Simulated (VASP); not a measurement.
# Li3Pt (I4/mmm) in VASP: a series of runs, part 2 of 2

VASP 6.6.1. The steps go on from the part before.

## 3. Single point, PBEsol

This run uses another cell than the first one, of 12.99 Å³/atom.

File INCAR:

```
SYSTEM = Li3Pt
PREC = Accurate
ENCUT = 520
EDIFF = 1E-6
ISMEAR = 1
SIGMA = 0.15
LREAL = .FALSE.
LASPH = .TRUE.
NELM = 60
ALGO = Normal
ISIF = 2
LWAVE = .FALSE.
LCHARG = .TRUE.
GGA = PS
LELF = .TRUE.
LVHAR = .TRUE.
NBANDS = 18
```

File KPOINTS:

```
regular mesh
0
G
  8 8 8
  0 0 0
```

File POSCAR:

```
Li3Pt
1.0
   -1.9138865931      1.9138865931      3.5469155475
    1.9138865931     -1.9138865931      3.5469155475
    1.9138865931      1.9138865931     -3.5469155475
Li Pt
3 1
Direct
    0.7500000000      0.2500000000      0.5000000000
    0.2500000000      0.7500000000      0.5000000000
    0.5000000000      0.5000000000      0.0000000000
    0.0000000000      0.0000000000      0.0000000000
```

Potentials or basis: VASP PAW PBE potentials, release 64 (Li_sv, Pt).

The run is started by

```bash
$ cat potpaw_PBE.64/Li_sv/POTCAR potpaw_PBE.64/Pt/POTCAR > POTCAR
$ mpirun -np 1 vasp_std > vasp.out
```

OUTCAR:

```text
SYSTEM = Li3Pt
   PREC = Accurate
   ENCUT = 520
   EDIFF = 1E-6
   ISMEAR = 1
   LREAL = .FALSE.
   LASPH = .TRUE.
   NELM = 60
   ISIF = 2
   GGA = PS

 ion  position               nearest neighbor table
   1  0.750  0.250  0.500-   4 2.61   4 2.61   4 2.61   4 2.61
   2  0.250  0.750  0.500-   4 2.61   4 2.61   4 2.61   4 2.61
   3  0.500  0.500  0.000-   4 2.71   4 2.71   4 2.71   4 2.71
   4  0.000  0.000  0.000-   1 2.61   2 2.61   1 2.61   2 2.61   1 2.61   2 2.61   1 2.61   2 2.61
                             3 2.71   3 2.71   3 2.71   3 2.71

  LATTYP: Found a body centered tetragonal cell.
[... 705 lines left out ...]
  --------------------------------------------------------------------------------------
  -------------------------------------------------------------------------------------
  Total        0.8226337      0.8226337      0.4621794      0.0000000      0.0000000      0.0000000
  in kB       25.3614349     25.3614349     14.2487870      0.0000000      0.0000000      0.0000000
  external PRESSURE =      21.6572189 kB  Pullay stress =       0.0000000 kB

 VOLUME and BASIS-vectors are now :
 -----------------------------------------------------------------------------
  energy-cutoff  :      520.00
  volume of cell :       51.97
      direct lattice vectors                 reciprocal lattice vectors
    -1.913886593  1.913886593  3.546915547     0.000000000  0.261248499  0.140967551
     1.913886593 -1.913886593  3.546915547     0.261248499  0.000000000  0.140967551
     1.913886593  1.913886593 -3.546915547     0.261248499  0.261248499  0.000000000

 POSITION                                       TOTAL-FORCE (eV/Angst)
 -----------------------------------------------------------------------------------
      0.00000      1.91389      1.77346        -0.000000      0.000000     -0.000000
      1.91389      0.00000      1.77346         0.000000     -0.000000      0.000000
      0.00000      0.00000      3.54692         0.000000     -0.000000      0.000000
      0.00000      0.00000      0.00000         0.000000     -0.000000      0.000000
 -----------------------------------------------------------------------------------
    total drift:                                0.000000      0.000000      0.000000

  FREE ENERGIE OF THE ION-ELECTRON SYSTEM (eV)
  ---------------------------------------------------
  free  energy   TOTEN  =       -14.2456080785 eV

  energy  without entropy=      -14.2432257265  energy(sigma->0) =      -14.24481396
```

stdout:

```text
POSCAR found type information on POSCAR LiPt
 POSCAR found :  2 types and       4 ions
 scaLAPACK will be used
 -----------------------------------------------------------------------------
|                                                                             |
|                                                                             |
|     You enforced a specific xc type in the INCAR file but a different       |
|     I HOPE YOU KNOW WHAT YOU ARE DOING!                                     |
|                                                                             |
 -----------------------------------------------------------------------------

 LDA part: xc-table for (Slater+PW92), standard interpolation
 POSCAR, INCAR and KPOINTS ok, starting setup
 FFT: planning ... GRIDC
 FFT: planning ... GRID_SOFT
 FFT: planning ... GRID
 WAVECAR not read
 entering main loop
```

It took 34 s on 1 thread of Intel Xeon Platinum 8488C (Sapphire Rapids), shared host; peak memory 0.22 GiB.

What came out:

```
Free energy            : -14.2456 eV
Band gap on the k mesh : zero (an odd number of electrons rules out a gap without spin polarisation)
```

Caveat: the cutoff is under 1.25 times the usual one of these potentials, so pressure, stress and relaxed cells hold a basis-set (Pulay) error; the PAW data sets were made with another functional, which shifts forces and pressure a little; spin-orbit coupling is left out, which moves the levels of the heavy elements.
